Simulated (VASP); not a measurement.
# Rb2IrF6 (P-3m1) in VASP: further runs, part 2 of 2

VASP 6.6.1.

## (3) Single point, BLYP+D3(BJ)

This run uses another cell than the first one, of 16.54 Å³/atom.

File INCAR:

```
PREC     = Accurate       # precision mode
ENCUT    = 520            # plane-wave cutoff, eV
EDIFF    = 1E-7           # SCF threshold, eV
ISMEAR   = -1             # smearing method
SIGMA    = 0.05           # smearing width, eV
LREAL    = F              # projectors in reciprocal space
LASPH    = T              # aspherical terms in the spheres
NELM     = 60             # most SCF steps
ALGO     = Normal         # electronic algorithm
ISIF     = 2              # what is computed and relaxed
LWAVE    = F              # write WAVECAR
LCHARG   = F              # write CHGCAR
GGA      = B5             # functional
ALDAX    = 1.0          
AGGAX    = 1.0          
AGGAC    = 1.0          
ALDAC    = 0.0          
IVDW     = 12             # dispersion correction
VDW_S6   = 1.0          
VDW_S8   = 2.6996       
VDW_A1   = 0.4298       
VDW_A2   = 4.2359       
NBANDS   = 44             # bands
```

File KPOINTS:

```
Automatic mesh
0
Gamma
  6 6 6
```

File POSCAR:

```
Rb2IrF6
1.0
    6.0057182644      0.0000000000      0.0000000000
   -3.0028591322      5.2011045850      0.0000000000
    0.0000000000      0.0000000000      4.7644794624
Rb Ir F
2 1 6
Direct
    0.6666666667      0.3333333333      0.2057410326
    0.3333333333      0.6666666667      0.7942589674
    0.0000000000      0.0000000000      0.5000000000
    0.1595002664      0.3190005327      0.2739239898
    0.6809994673      0.8404997336      0.2739239898
    0.1595002664      0.8404997336      0.2739239898
    0.3190005327      0.1595002664      0.7260760102
    0.8404997336      0.6809994673      0.7260760102
    0.8404997336      0.1595002664      0.7260760102
```

Potentials or basis: VASP PAW PBE potentials, release 64 (Rb_sv, Ir, F).

Started as:

```
$ cat potpaw_PBE.64/Rb_sv/POTCAR potpaw_PBE.64/Ir/POTCAR potpaw_PBE.64/F/POTCAR > POTCAR
$ mpirun -np 1 vasp_std > vasp.out
```

OUTCAR:

```text
PREC = Accurate
   ENCUT = 520
   EDIFF = 1E-7
   ISMEAR = -1
   LREAL = F
   LASPH = T
   NELM = 60
   ISIF = 2
   GGA = B5
   IVDW = 12
 IVDW          = 12

 ion  position               nearest neighbor table
   1  0.667  0.333  0.206-   9 2.91   7 2.91   8 2.91   4 3.02   4 3.02   5 3.02   6 3.02   6 3.02
                             5 3.02   9 3.07   7 3.07   8 3.07   3 3.74   3 3.74   3 3.74   2 3.98
   2  0.333  0.667  0.794-   6 2.91   5 2.91   4 2.91   8 3.02   8 3.02   7 3.02   9 3.02   9 3.02
                             7 3.02   6 3.07   5 3.07   4 3.07   3 3.74   3 3.74   3 3.74   1 3.98
   3  0.000  0.000  0.500-   5 1.98   7 1.98   4 1.98   8 1.98   6 1.98   9 1.98   1 3.74   2 3.74
                             1 3.74   2 3.74   1 3.74   2 3.74
   4  0.160  0.319  0.274-   3 1.98   2 2.91   1 3.02   1 3.02   2 3.07
   5  0.681  0.840  0.274-   3 1.98   2 2.91   1 3.02   1 3.02   2 3.07
   6  0.160  0.840  0.274-   3 1.98   2 2.91   1 3.02   1 3.02   2 3.07
   7  0.319  0.160  0.726-   3 1.98   1 2.91   2 3.02   2 3.02   1 3.07
   8  0.840  0.681  0.726-   3 1.98   1 2.91   2 3.02   2 3.02   1 3.07
   9  0.840  0.160  0.726-   3 1.98   1 2.91   2 3.02   2 3.02   1 3.07

  LATTYP: Found a hexagonal cell.
 ALAT       =     6.0057182644
 C/A-ratio  =     0.7933238378

  Lattice vectors:

 A1 = (   6.0057182644,   0.0000000000,   0.0000000000)
 A2 = (  -3.0028591322,   5.2011045850,   0.0000000000)
 A3 = (   0.0000000000,   0.0000000000,   4.7644794624)

Analysis of symmetry for initial positions (statically):
=====================================================================
 Subroutine PRICEL returns:
 Original cell was already a primitive cell.

 Routine SETGRP: Setting up the symmetry group for a
 hexagonal supercell.

 Subroutine GETGRP returns: Found 12 space group operations
 (whereof 12 operations were pure point group operations)
 out of a pool of 24 trial point group operations.

The static configuration has the point symmetry D_3d.

Analysis of symmetry for dynamics (positions and initial velocities):
=====================================================================
[... 153 lines left out ...]
   LEPSILON=     F    determine dielectric tensor
   LRPA    =     F    only Hartree local field effects (RPA)
 non-spin polarized calculation
  energy-cutoff  :      520.00
  volume of cell :      148.83
 maximum number of plane-waves:      4036
 NGX is ok and might be reduce to    48
   NGX = 23   NGY = 23   NGZ = 17

 number of electron      68.9999988 magnetization

 Free energy of the ion-electron system (eV)
  ---------------------------------------------------
  ext. energy  EPLUGINS =         0.00000000
  ---------------------------------------------------
  free energy    TOTEN  =       -39.53052856 eV

  energy without entropy =      -39.41608679  energy(sigma->0) =      -39.47330767

 E-fermi :   0.2892     XC(G=0):  -8.9053

 val. band max:        0.2807804005   @ k =   0.3333   0.1667   0.0000
 cond. band min:       0.2916639793   @ k =   0.3333   0.1667   0.5000
 fundamental gap:      0.0108835788
 Fermi energy:         0.2891678934

 k-point     1 :       0.0000    0.0000    0.0000
  band No.  band energies     occupation
      1     -24.3111      2.00000
      2     -24.1901      2.00000
      3     -22.4029      2.00000
      4     -22.0688      2.00000
      5     -22.0688      2.00000
      6     -21.9564      2.00000
[... 1117 lines left out ...]
     43       9.1199      0.00000
     44       9.7035      0.00000

 [... further k-points ...]

------------------------ aborting loop because EDIFF is reached ----------------------------------------

 Edisp (eV)   -2.68696

 E8    (eV) :    -1.9828

  FORCE on cell =-STRESS in cart. coord.  units (eV):
  Direction    XX          YY          ZZ          XY          YZ          ZX
  --------------------------------------------------------------------------------------
  -------------------------------------------------------------------------------------
  Total       0.70934     0.70934     0.49847     0.00000     0.00000    -0.00000
  in kB       7.63637     7.63637     5.36628     0.00000     0.00000    -0.00000
  external pressure =        6.88 kB  Pullay stress =        0.00 kB

 VOLUME and BASIS-vectors are now :
 -----------------------------------------------------------------------------
  energy-cutoff  :      520.00
  volume of cell :      148.83
      direct lattice vectors                 reciprocal lattice vectors
     6.005718264  0.000000000  0.000000000     0.166507977  0.096133425  0.000000000
    -3.002859132  5.201104585  0.000000000     0.000000000  0.192266851  0.000000000
     0.000000000  0.000000000  4.764479462     0.000000000  0.000000000  0.209886517

 POSITION                                       TOTAL-FORCE (eV/Angst)
 -----------------------------------------------------------------------------------
      3.00286      1.73370      0.98025        -0.000000     -0.000000     -0.006908
     -0.00000      3.46740      3.78423        -0.000000     -0.000000      0.006908
      0.00000      0.00000      2.38224        -0.000000     -0.000000      0.000000
      0.00000      1.65916      1.30511        -0.000000      0.175370     -0.116679
      1.56599      4.37153      1.30511        -0.151874     -0.087685     -0.116679
     -1.56599      4.37153      1.30511         0.151874     -0.087685     -0.116679
      1.43687      0.82958      3.45937         0.151874      0.087685      0.116679
      3.00286      3.54195      3.45937        -0.000000     -0.175370      0.116679
      4.56885      0.82958      3.45937        -0.151874      0.087685      0.116679
 -----------------------------------------------------------------------------------
    total drift:                               -0.000000      0.000000      0.000000

  FREE ENERGIE OF THE ION-ELECTRON SYSTEM (eV)
  ---------------------------------------------------
  free  energy   TOTEN  =       -42.2174874549 eV

  energy  without entropy=      -42.1030456890  energy(sigma->0) =      -42.16026657
```

OSZICAR:

```text
N       E                     dE             d eps       ncg     rms          rms(c)
DAV:   1     0.578302247673E+03    0.57830E+03   -0.36477E+04  2992   0.148E+03
DAV:   2    -0.607273751993E+01   -0.58437E+03   -0.56684E+03  3464   0.362E+02
DAV:   3    -0.465904948785E+02   -0.40518E+02   -0.40200E+02  3836   0.106E+02
DAV:   4    -0.482320991897E+02   -0.16416E+01   -0.16342E+01  4716   0.176E+01
DAV:   5    -0.482663616378E+02   -0.34262E-01   -0.34252E-01  3944   0.219E+00    0.326E+01
DAV:   6    -0.399813389689E+02    0.82850E+01   -0.36232E+01  3776   0.399E+01    0.197E+01
DAV:   7    -0.396088547523E+02    0.37248E+00   -0.34180E+00  3700   0.142E+01    0.121E+01
DAV:   8    -0.395524473382E+02    0.56407E-01   -0.54927E-01  4292   0.590E+00    0.136E+00
DAV:   9    -0.395354521860E+02    0.16995E-01   -0.64849E-02  4184   0.161E+00    0.453E-01
DAV:  10    -0.395317399683E+02    0.37122E-02   -0.93350E-03  4516   0.526E-01    0.338E-01
DAV:  11    -0.395307404962E+02    0.99947E-03   -0.73083E-03  4000   0.551E-01    0.143E-01
DAV:  12    -0.395305831910E+02    0.15731E-03   -0.16982E-03  3880   0.244E-01    0.111E-01
DAV:  13    -0.395305503705E+02    0.32820E-04   -0.33660E-04  4160   0.618E-02    0.261E-02
DAV:  14    -0.395305352147E+02    0.15156E-04   -0.82789E-05  4264   0.310E-02    0.297E-02
DAV:  15    -0.395305299994E+02    0.52154E-05   -0.22206E-05  3856   0.127E-02    0.632E-03
DAV:  16    -0.395305290770E+02    0.92237E-06   -0.57661E-06  2996   0.667E-03    0.103E-02
DAV:  17    -0.395305286146E+02    0.46237E-06   -0.14708E-06  2192   0.318E-03    0.202E-03
DAV:  18    -0.395305285562E+02    0.58370E-07   -0.30924E-07  1864   0.188E-03
   1 F= -.42217487E+02 E0= -.42160267E+02  d E =-.114442E+00
```

stdout:

```text
POSCAR found type information on POSCAR RbIrF
 POSCAR found :  3 types and       9 ions
 scaLAPACK will be used
 -----------------------------------------------------------------------------
|                                                                             |
|                                                                             |
|     You enforced a specific xc type in the INCAR file but a different       |
|     I HOPE YOU KNOW WHAT YOU ARE DOING!                                     |
|                                                                             |
 -----------------------------------------------------------------------------

 LDA part: xc-table for (Slater(with rela. corr.)+VWN5), standard interpolation
 POSCAR, INCAR and KPOINTS ok, starting setup
 FFT: planning ... GRIDC
 FFT: planning ... GRID_SOFT
 FFT: planning ... GRID
 WAVECAR not read
 entering main loop
```

Wall time 2.7 min (1 thread of Intel Xeon 6975P-C (Granite Rapids), shared host); peak memory 0.39 GiB.

Results:

- Free energy: -42.2175 eV
- Pressure: 0.7 GPa
- Largest force: 0.211 eV/Å
- Band gap on the k mesh: zero (an odd number of electrons rules out a gap without spin polarisation)
- Dispersion energy per atom: -0.299 eV

Forces on the atoms (eV/Å):
```
Rb   0.000  0.000 -0.007
Rb   0.000  0.000  0.007
Ir   0.000  0.000  0.000
F    0.000  0.175 -0.117
F   -0.152 -0.088 -0.117
F    0.152 -0.088 -0.117
F    0.152  0.088  0.117
F    0.000 -0.175  0.117
F   -0.152  0.088  0.117
```

Levels at points of the mesh, in eV from the Fermi level:
| k point | band 31 | band 32 | band 33 | band 34 | band 35 | band 36 | band 37 | band 38 | band 39 | band 40 |
| --- | --- | --- | --- | --- | --- | --- | --- | --- | --- | --- |
| (0.00, 0.00, 0.00) | -2.90 | -2.83 | -0.20 | -0.11 | -0.11 | 3.10 | 3.10 | 4.68 | 8.14 | 8.77 |
| (0.50, 0.00, 0.00) | -3.01 | -2.90 | -0.19 | -0.08 | 0.01 | 2.81 | 3.10 | 6.52 | 7.04 | 8.41 |
| (0.00, 0.00, 0.50) | -2.87 | -2.87 | -0.17 | -0.17 | -0.11 | 3.03 | 3.03 | 6.70 | 7.29 | 7.82 |
| (0.50, 0.00, 0.50) | -3.00 | -2.85 | -0.22 | -0.07 | 0.01 | 2.83 | 3.04 | 7.16 | 8.01 | 8.71 |

Caveat: the PAW data sets were made with another functional, which shifts forces and pressure a little; spin-orbit coupling is left out, which moves the levels of the heavy elements; an odd number of electrons without spin polarisation forces a metal; a magnetic or distorted state may lie lower.

## (4) Single point, r2SCAN+D4

This run uses another cell than the first one, of 15.96 Å³/atom.

File POSCAR:

```
Rb2IrF6
1.0
    5.9231800135      0.0000000000      0.0000000000
   -2.9615900067      5.1296243628      0.0000000000
    0.0000000000      0.0000000000      4.7269099744
Rb Ir F
2 1 6
Direct
    0.6666666667      0.3333333333      0.2106646000
    0.3333333333      0.6666666667      0.7893354000
    0.0000000000      0.0000000000      0.5000000000
    0.1590594484      0.3181188968      0.2751420794
    0.6818811032      0.8409405516      0.2751420794
    0.1590594484      0.8409405516      0.2751420794
    0.3181188968      0.1590594484      0.7248579206
    0.8409405516      0.6818811032      0.7248579206
    0.8409405516      0.1590594484      0.7248579206
```

File INCAR.step1:

```
  ALGO = Normal
  EDIFF = 1E-4
  ENCUT = 520
  GGA = PE
  ISMEAR = -1
  LASPH = True
  LCHARG = False
  LREAL = False
  LWAVE = True
  NBANDS = 44
  NELM = 100
  PREC = Accurate
  SIGMA = 0.05
```

File INCAR.step2:

```
  ALGO = Normal
  EDIFF = 1E-7
  ENCUT = 520
  ISIF = 2
  ISMEAR = -1
  ISTART = 1
  IVDW = 13
  LASPH = True
  LCHARG = False
  LMIXTAU = True
  LREAL = False
  LWAVE = False
  METAGGA = R2SCAN
  NBANDS = 44
  NELM = 100
  PREC = Accurate
  SIGMA = 0.05
  VDW_A1 = 0.51559235
  VDW_A2 = 5.77342911
  VDW_S6 = 1.0
  VDW_S8 = 0.6018749
```

File KPOINTS:

```
k-points
0
Gamma
  6 6 6
```

Started as:

```
$ cat potpaw_PBE.64/Rb_sv/POTCAR potpaw_PBE.64/Ir/POTCAR potpaw_PBE.64/F/POTCAR > POTCAR
$ cp INCAR.step1 INCAR
$ mpirun -np 1 vasp_std > vasp.out
$ cp INCAR.step2 INCAR
$ mpirun -np 1 vasp_std > vasp.out
```

It took 6.7 min on 1 thread of Intel Xeon 6975P-C (Granite Rapids), shared host; peak memory 0.41 GiB.

It converged, with:

```yaml
Free_energy: -120.5705 eV
Pressure: 1.1 GPa
Largest_force: 0.294 eV/Å
Band_gap_on_the_k_mesh: zero (an odd number of electrons rules out a gap without spin polarisation)
Dispersion_energy_per_atom: -0.042 eV
```

Forces in eV/Å, atoms in the order of the input:
```
Rb   0.000  0.000 -0.010
Rb   0.000  0.000  0.010
Ir   0.000  0.000  0.000
F    0.000  0.244 -0.163
F   -0.211 -0.122 -0.163
F    0.211 -0.122 -0.163
F    0.211  0.122  0.163
F    0.000 -0.244  0.163
F   -0.211  0.122  0.163
```

Stress tensor (GPa, compression positive):
```
1.18 0.00 0.00
0.00 1.18 0.00
0.00 0.00 0.90
```

Levels at points of the mesh, in eV from the Fermi level:
```
           k point  band 33  band 34  band 35  band 36  band 37  band 38
(0.00, 0.00, 0.00)    -0.21    -0.11    -0.11     3.78     3.78     5.40
(0.50, 0.00, 0.00)    -0.19    -0.08     0.01     3.46     3.78     7.36
(0.00, 0.00, 0.50)    -0.17    -0.17    -0.11     3.70     3.70     7.55
(0.50, 0.00, 0.50)    -0.23    -0.07     0.01     3.48     3.72     8.00
```

Caveat: the PAW data sets were made with another functional, which shifts forces and pressure a little; spin-orbit coupling is left out, which moves the levels of the heavy elements; an odd number of electrons without spin polarisation forces a metal; a magnetic or distorted state may lie lower.

## (5) The runs side by side

```tsv
level	potentials or basis	cell	gap on the mesh (eV)	pressure (GPa)	largest force (eV/Å)
LDA	VASP PAW LDA potentials, release 64 (Rb_sv, Ir, F)	a = 5.779, b = 5.779, c = 4.576 Å, angles 90.0, 90.0, 120.0°, 9 atoms, atomic positions A	none	1.1	0.26
BLYP+D3(BJ)	VASP PAW PBE potentials, release 64 (Rb_sv, Ir, F)	a = 6.006, b = 6.006, c = 4.764 Å, angles 90.0, 90.0, 120.0°, 9 atoms, atomic positions B	none	0.7	0.21
r2SCAN+D4	VASP PAW PBE potentials, release 64 (Rb_sv, Ir, F)	a = 5.923, b = 5.923, c = 4.727 Å, angles 90.0, 90.0, 120.0°, 9 atoms, atomic positions C	none	1.1	0.29
```

Alike in all rows: task single point; no spin polarisation; k mesh 6 × 6 × 6; cutoff (eV) 520; smearing fermi-dirac 0.05 eV.

Caveats: spin-orbit coupling is left out, which moves the levels of the heavy elements; an odd number of electrons without spin polarisation forces a metal; a magnetic or distorted state may lie lower; the PAW data sets were made with another functional, which shifts forces and pressure a little (at least some runs).

Absolute energies hang on the potentials; compare differences alone.
